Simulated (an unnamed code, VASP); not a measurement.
# Cross-check of SiO2 (Quartz high) between VASP and the unnamed code, part 2 of 2

One calculation is typed for both programs; each brings its own data sets. How far apart do they land? Of the first pair: The cell is taken from a series of runs on this material, whose earlier steps may have relaxed, scaled, displaced or heated it; both programs get it as it stands.

VASP 6.6.1 and the unnamed code.

So far: Starting point; the unnamed code: relaxation of cell and atoms, PBEsol, pair 1; VASP: relaxation of cell and atoms, PBEsol, pair 1; Comparison.

### Step 5. The unnamed code: relaxation of cell and atoms, PBEsol, pair 2

Level of this step: the unnamed code beside VASP: Kohn-Sham DFT, plane waves, PBEsol (unnamed code).

The relaxed volume is the usual yardstick between codes: in a stiff, nearly cubic crystal its relative difference is about their pressure difference at one cell divided by the bulk modulus. Its start cell is another than that of the pair before, and may be another structure of the material.

The two relaxations start from unlike cells of this crystal, so only their ends are compared.

The input, input.yaml:

```yaml
crystal:
  lattice:
    - [5.013, 0.0, 0.0]
    - [-2.5065, 4.3413853492, 0.0]
    - [0.0, 0.0, 5.47]
  atoms:
    - { symbol: Si, position: [0.5, 0.5, 0.3333333333] }
    - { symbol: Si, position: [0.0, 0.5, 0.6666666667] }
    - { symbol: Si, position: [0.5, 0.0, 0.0] }
    - { symbol: O, position: [0.197, 0.803, 0.8333333333] }
    - { symbol: O, position: [0.394, 0.197, 0.1666666667] }
    - { symbol: O, position: [0.197, 0.394, 0.5] }
    - { symbol: O, position: [0.803, 0.197, 0.8333333333] }
    - { symbol: O, position: [0.606, 0.803, 0.1666666667] }
    - { symbol: O, position: [0.803, 0.606, 0.5] }
kpoints:
  mp_grid: { grid: [6, 6, 4] }
hamiltonian:
  xc: pbesol
  pseudopotentials: { kind: paw, paw: { folder: soft_1 }, xc_functional: pbe }
scf:
  occupations: { method: gaussian, width: 0.1 }
output:
  forces: true
  stress: true
  eigenvalues: true
basis:
  ecutwfc: 600.0
relax:
  adjacent_minimum: "off"
  f_tol: 0.05
  max_steps: 80
  cell: { stress_tol: 0.5 }
```

The run is started by

```bash
> dft run input.yaml --threads 8 --pin off --max-ram 16384MiB --backend cpu --events-out ev --progress --plain --runs-dir out
```

Numbers of over 12 decimals in the logs are rounded to 6 here.

What it wrote:

```text
[...]
Crystal: 9 atoms, lattice volume = 119.046 Å³
Basis set: ecut = 600 eV, 3939 PW (Γ), exchange–correlation on 90×90×90 points (8 copies of the dense FFT grid, shifted against one another)
Bands: 33, of which v1, the nominal top of the filled ones, is band 24 counted from 1 (23 counted from 0)
Symmetry: 12 space group operations
[...]
k-points: 21 of 144 (time reversal used)
[...]
- { symbol: Si, position: [0, 0.5, 0.666667] }
    - { symbol: Si, position: [0.5, -8.435542367891477e-19, 0] }
    - { symbol: O, position: [0.207692, 0.792308, 0.833333] }
    - { symbol: O, position: [0.415384, 0.207692, 0.166667] }
    - { symbol: O, position: [0.207692, 0.415384, 0.5] }
    - { symbol: O, position: [0.792308, 0.207692, 0.833333] }
    - { symbol: O, position: [0.584616, 0.792308, 0.166667] }
    - { symbol: O, position: [0.792308, 0.584616, 0.5] }
[key lines of the parts left out:]
SCF converged after 3 iterations
Free energy (F): -5239.838536 eV
Fermi energy:    4.429112 eV
P = ⅓ Tr σ = 0.0616 GPa (0.616 kbar)
```

Elapsed: 9 s, on 8 threads of Arm Neoverse V2, shared host; peak memory 0.65 GiB.

### Step 6. VASP: relaxation of cell and atoms, PBEsol, pair 2

Its own start cell and the same functional, mesh and smearing now go to VASP, with its own data sets.

The input, INCAR:

```
SYSTEM = SiO2
PREC = Accurate
ENCUT = 600
EDIFF = 1E-07
NELM = 120
ISMEAR = 0
SIGMA = 0.1
LREAL = .FALSE.
ALGO = Normal
GGA = PS
NBANDS = 33
LORBIT = 11
LWAVE = .FALSE.
LCHARG = .FALSE.
ISIF = 3
IBRION = 2
NSW = 80
EDIFFG = -0.005
LASPH = .TRUE.
GGA_COMPAT = .FALSE.
NELMIN = 4
EFERMI = MIDGAP
KPAR = 2
```

The input, POSCAR:

```
SiO2
1.0
    5.0851010080      0.0000000000      0.0000000000
   -2.5425505040      4.4038262895      0.0000000000
    0.0000000000      0.0000000000      5.5629339176
Si O
3 6
Direct
    0.5000000576      0.5000001152      0.3333332724
    0.0000000576      0.5000001152      0.6666667276
    0.5000000000      0.0000000000      0.0000000000
    0.2079459398      0.7920539069      0.8333332724
    0.4158922323      0.2079460931      0.1666667276
    0.2079460931      0.4158921862      0.5000000000
    0.7920540602      0.2079460931      0.8333332724
    0.5841079672      0.7920539069      0.1666667276
    0.7920540221      0.5841080441      0.5000000000
```

The input, KPOINTS:

```
Automatic mesh
0
Gamma
6 6 4
0 0 0
```

PAW data sets: Si and O (PBE family, release 64).

The run is started by

```bash
> mpirun -np 2 vasp_std
```

What it wrote:

```text
[banner, memory and clock lines left out]
running    2 mpi-ranks, on    1 nodes
[...]
[... a notice as in an earlier step ...]

 LDA part: xc-table for (Slater+PW92), standard interpolation
 POSCAR, INCAR and KPOINTS ok, starting setup
[...]
entering main loop
       N       E                     dE             d eps       ncg     rms          rms(c)
DAV:   1     0.312514013948E+03    0.31251E+03   -0.26930E+04  1386   0.149E+03
DAV:   2    -0.599645203514E+02   -0.37248E+03   -0.35954E+03  1784   0.318E+02
DAV:   3    -0.827011237317E+02   -0.22737E+02   -0.22633E+02  1763   0.840E+01
DAV:   4    -0.829762435925E+02   -0.27512E+00   -0.27484E+00  1747   0.103E+01
[...]
DAV:  13    -0.739829042369E+02   -0.40998E-05   -0.23657E-05  1698   0.253E-02    0.374E-03
DAV:  14    -0.739829046066E+02   -0.36979E-06   -0.79043E-07  1716   0.516E-03    0.822E-04
DAV:  15    -0.739829045995E+02    0.71868E-08   -0.66724E-08  1228   0.145E-03
   1 F= -.73982905E+02 E0= -.73982905E+02  d E =-.739829E+02
[...]
DAV:   6    -0.739828997589E+02   -0.32855E-06   -0.50219E-08   996   0.134E-03    0.232E-04
DAV:   7    -0.739828997306E+02    0.28311E-07   -0.51114E-09   804   0.447E-04
   2 F= -.73982900E+02 E0= -.73982900E+02  d E =0.486882E-05
 trial-energy change:    0.000005  1 .order    0.000006   -0.000069    0.000081
 step:   0.4714(harm=  0.4599)  dis= 0.00003  next Energy=   -73.982921 (dE=-0.164E-04)
[...]
N       E                     dE             d eps       ncg     rms          rms(c)
DAV:   1    -0.739829987433E+02   -0.98984E-04   -0.17027E-03  1598   0.280E-01    0.706E-02
DAV:   2    -0.739829237714E+02    0.74972E-04   -0.27033E-04  1585   0.960E-02    0.126E-02
DAV:   3    -0.739829221857E+02    0.15857E-05   -0.87883E-06  1651   0.158E-02    0.722E-03
DAV:   4    -0.739829212495E+02    0.93615E-06   -0.72672E-07  1652   0.514E-03    0.216E-03
DAV:   5    -0.739829209746E+02    0.27492E-06   -0.10303E-07   971   0.189E-03    0.758E-04
DAV:   6    -0.739829208300E+02    0.14460E-06   -0.24128E-08   788   0.970E-04    0.322E-04
DAV:   7    -0.739829208268E+02    0.32160E-08   -0.19445E-09   755   0.280E-04
   3 F= -.73982921E+02 E0= -.73982921E+02  d E =-.162273E-04
[...]
reached required accuracy - stopping structural energy minimisation
```

Hardware: 2 MPI ranks of Intel Xeon Platinum 8488C (Sapphire Rapids), shared host.

Parts of OUTCAR (step 6):

```text
  Total       -0.0055599     -0.0055599      0.0291309      0.0000000      0.0000000     -0.0000000
  in kB       -0.0715395     -0.0715395      0.3748325      0.0000000      0.0000000     -0.0000000
  external PRESSURE =       0.0772511 kB  Pullay stress =       0.0000000 kB

 POSITION                                       TOTAL-FORCE (eV/Angst)
 -----------------------------------------------------------------------------------
      1.27103      2.20149      1.85414        -0.000000      0.000000      0.000000
     -1.27103      2.20149      3.70828        -0.000000      0.000000      0.000000
      2.54206     -0.00000      0.00000        -0.000000      0.000000      0.000000
     -0.95620      3.48738      4.63536        -0.002264      0.001307      0.000000
      1.58586      0.91560      0.92707        -0.002264     -0.001307     -0.000000
      0.00000      1.83120      2.78121        -0.000000     -0.002615      0.000000
      3.49826      0.91560      4.63536         0.002264     -0.001307     -0.000000
      0.95620      3.48738      0.92707         0.002264      0.001307      0.000000
      2.54206      2.57179      2.78121        -0.000000      0.002615      0.000000
 -----------------------------------------------------------------------------------
    total drift:                               -0.001600     -0.001222      0.001430

  FREE ENERGIE OF THE ION-ELECTRON SYSTEM (eV)
  ---------------------------------------------------
  free  energy   TOTEN  =       -73.9829208268 eV

  energy  without entropy=      -73.9829208268  energy(sigma->0) =      -73.98292083

[... 2 parts as in an earlier step ...]

[... 2 further parts left out ...]
[key lines of the parts left out:]
E-fermi :   3.1222
```

### Step 7. Differences

Both answers:

```csv
quantity,unnamed code,VASP,difference
volume (Å³),124.24,124.52,-0.22 %
"edge a after relaxation, in the typed setting (Å)",5.080,5.084,-0.07 %
"edge c after relaxation, in the typed setting (Å)",5.558,5.562,-0.07 %
```

### Step 8. VASP: relaxation of cell and atoms, PBEsol, pair 3

The relaxed volume is the usual yardstick between codes: in a stiff, nearly cubic crystal its relative difference is about their pressure difference at one cell divided by the bulk modulus. Its start cell is another than that of the pair before, and may be another structure of the material.

Edit INCAR of step 6 so:

```diff
@@ -6,3 +6,3 @@
 ISMEAR = 0
-SIGMA = 0.1
+SIGMA = 0.01
 LREAL = .FALSE.
```

The input, POSCAR:

```
SiO2
1.0
    5.0805300000      0.0000000000      0.0000000000
   -2.5402650000      4.3998680000      0.0000000000
    0.0000000000      0.0000000000      5.5588580000
Si O
3 6
Direct
    0.4999999016      0.5000000000      0.3333333933
    0.0000000984      0.5000000000      0.6666666067
    0.5000000000      0.0000000000      0.0000000000
    0.2076980823      0.7923017236      0.8333332134
    0.4153963587      0.2076982764      0.1666666067
    0.2076981628      0.4153963255      0.5000000000
    0.7923017209      0.2076982764      0.8333332134
    0.5846036413      0.7923017236      0.1666666067
    0.7923018372      0.5846036745      0.5000000000
```

KPOINTS is that of step 6.

The run is started by

```bash
> mpirun -np 2 vasp_std
```

What it wrote:

```text
[... set-up lines as in an earlier step ...]
 entering main loop
       N       E                     dE             d eps       ncg     rms          rms(c)
DAV:   1     0.313868633352E+03    0.31387E+03   -0.26948E+04  1386   0.149E+03
DAV:   2    -0.604640483545E+02   -0.37433E+03   -0.36130E+03  1836   0.320E+02
DAV:   3    -0.827237689447E+02   -0.22260E+02   -0.22164E+02  1755   0.833E+01
DAV:   4    -0.829860890822E+02   -0.26232E+00   -0.26203E+00  1747   0.101E+01
[...]
DAV:  13    -0.739819996275E+02   -0.40220E-05   -0.24203E-05  1660   0.255E-02    0.380E-03
DAV:  14    -0.739819999794E+02   -0.35197E-06   -0.81795E-07  1740   0.526E-03    0.789E-04
DAV:  15    -0.739819999700E+02    0.94406E-08   -0.71709E-08  1196   0.151E-03
   1 F= -.73982000E+02 E0= -.73982000E+02  d E =-.739820E+02
[...]
2 F= -.73981971E+02 E0= -.73981971E+02  d E =0.290952E-04
[...]
3 F= -.73982145E+02 E0= -.73982145E+02  d E =-.144875E-03
[...]
4 F= -.73982194E+02 E0= -.73982194E+02  d E =-.492209E-04
[...]
5 F= -.73982225E+02 E0= -.73982225E+02  d E =-.800424E-04
[...]
reached required accuracy - stopping structural energy minimisation
```

Hardware: 2 MPI ranks of Intel Xeon Platinum 8488C (Sapphire Rapids), shared host.

OUTCAR, selected parts (step 8):

```text
  Total        0.0040164      0.0040164     -0.0011512     -0.0000000     -0.0000000      0.0000000
  in kB        0.0516851      0.0516851     -0.0148137     -0.0000000     -0.0000000      0.0000000
  external PRESSURE =       0.0295188 kB  Pullay stress =       0.0000000 kB

 POSITION                                       TOTAL-FORCE (eV/Angst)
 -----------------------------------------------------------------------------------
      1.27063      2.20080      1.85511        -0.000000     -0.000000      0.000000
     -1.27063      2.20080      3.71022         0.000000     -0.000000      0.000000
      2.54127     -0.00000      0.00000         0.000000     -0.000000      0.000000
     -0.95628      3.48651      4.63777         0.000067     -0.000039      0.000000
      1.58499      0.91509      0.92755         0.000067      0.000039     -0.000000
      0.00000      1.83019      2.78266         0.000000      0.000078      0.000000
      3.49754      0.91509      4.63777        -0.000067      0.000039      0.000000
      0.95628      3.48651      0.92755        -0.000067     -0.000039     -0.000000
      2.54127      2.57142      2.78266        -0.000000     -0.000078     -0.000000
 -----------------------------------------------------------------------------------
    total drift:                                0.002415     -0.000354      0.001547

  FREE ENERGIE OF THE ION-ELECTRON SYSTEM (eV)
  ---------------------------------------------------
  free  energy   TOTEN  =       -73.9822248875 eV

  energy  without entropy=      -73.9822248875  energy(sigma->0) =      -73.98222489

[... 2 parts as in an earlier step ...]

[... 2 further parts left out ...]
[key lines of the parts left out:]
E-fermi :   3.1229
```

### Step 9. The unnamed code: relaxation of cell and atoms, PBEsol, pair 3

The same cell, functional and mesh now go to the unnamed code.

The cell is taken from a series of runs on this material, whose earlier steps may have relaxed, scaled, displaced or heated it; both programs get it as it stands.

The input, input.yaml:

```yaml
crystal:
  lattice:
    - [5.0805298603, 0.0, 0.0]
    - [-2.5402649301, 4.3998679237, 0.0]
    - [0.0, 0.0, 5.5588577007]
  atoms:
    - { symbol: Si, position: [0.5, 0.5, 0.3333333333] }
    - { symbol: Si, position: [0.0, 0.5, 0.6666666667] }
    - { symbol: Si, position: [0.5, 0.0, 0.0] }
    - { symbol: O, position: [0.2076982068, 0.7923017932, 0.8333333333] }
    - { symbol: O, position: [0.4153964136, 0.2076982068, 0.1666666667] }
    - { symbol: O, position: [0.2076982068, 0.4153964136, 0.5] }
    - { symbol: O, position: [0.7923017932, 0.2076982068, 0.8333333333] }
    - { symbol: O, position: [0.5846035864, 0.7923017932, 0.1666666667] }
    - { symbol: O, position: [0.7923017932, 0.5846035864, 0.5] }
kpoints:
  mp_grid: { grid: [6, 6, 4] }
hamiltonian:
  xc: pbesol
  pseudopotentials: { kind: paw, paw: { folder: soft_1 }, xc_functional: pbe }
scf:
  occupations: { method: fixed }
output:
  forces: true
  stress: true
  eigenvalues: true
  write_density: true
  write_potential: true
  elf: true
  volumetric_format: npy
basis:
  ecutwfc: 600.0
relax:
  adjacent_minimum: "off"
  f_tol: 0.001
  max_steps: 60
  cell: { stress_tol: 0.01 }
```

The run is started by

```bash
> dft run input.yaml --threads 8 --pin off --max-ram 16384MiB --backend cpu --events-out ev --progress --plain --runs-dir out
```

What it wrote:

```text
[...]
Crystal: 9 atoms, lattice volume = 124.261 Å³
Basis set: ecut = 600 eV, 4145 PW (Γ), exchange–correlation on 90×90×90 points (8 copies of the dense FFT grid, shifted against one another)
Bands: 33, of which v1, the nominal top of the filled ones, is band 24 counted from 1 (23 counted from 0)
Symmetry: 12 space group operations
[...]
k-points: 21 of 144 (time reversal used)
[...]
- { symbol: Si, position: [-2.7755575615628914e-17, 0.5, 0.666667] }
    - { symbol: Si, position: [0.5, 0, 0] }
    - { symbol: O, position: [0.207730, 0.792270, 0.833333] }
    - { symbol: O, position: [0.415459, 0.207730, 0.166667] }
    - { symbol: O, position: [0.207730, 0.415459, 0.500000] }
    - { symbol: O, position: [0.792270, 0.207730, 0.833333] }
    - { symbol: O, position: [0.584541, 0.792270, 0.166667] }
    - { symbol: O, position: [0.792270, 0.584541, 0.500000] }
[key lines of the parts left out:]
SCF converged after 7 iterations
Free energy (F): -5239.838544 eV
Fermi energy:    1.646900 eV
P = ⅓ Tr σ = -0.0002 GPa (-0.002 kbar)
```

Elapsed: 12 s, on 8 threads of Arm Neoverse V2, shared host; peak memory 0.67 GiB.

### Step 10. Comparison

What differs besides the data sets and the points named for the pairs above, as far as they apply: fixed occupations in the unnamed code, narrow Gaussian smearing in VASP. Total energies have different zeros and are not compared.

Compared:

```csv
quantity,unnamed code,VASP,difference
volume (Å³),124.29,124.50,-0.17 %
"edge a after relaxation, in the typed setting (Å)",5.081,5.082,-0.03 %
"edge c after relaxation, in the typed setting (Å)",5.560,5.565,-0.10 %
```

### Step 11. Results

```
difference in volume (relaxation of cell and atoms, PBEsol, pair 1) : -0.20 %
difference in volume (relaxation of cell and atoms, PBEsol, pair 2) : -0.22 %
difference in volume (relaxation of cell and atoms, PBEsol, pair 3) : -0.17 %
```

The difference in volume is -0.22 % (relaxation of cell and atoms, PBEsol, pair 2), within the 1.2 % picked in this series as the mark of a large difference, as far as the stopping tolerances let one tell. Such differences can come from data sets, numerical settings and the points named under the comparisons, not from the functional's error against experiment.

[Lines on the potential files, build, host, timing and source positions are cut from VASP's logs without a mark.]

[Logs are printed without paths, hosts, clocks, repeated set-up lines and the standing remarks that a program may print on its own settings, such as how far it seeks lower states.]

[Hosts, paths, dates, database ids (printed as entryN), source tags and the programs' standing remarks are cut or masked in the printed files.]

[VASP runs that did not converge can be left out without a line of their own.]
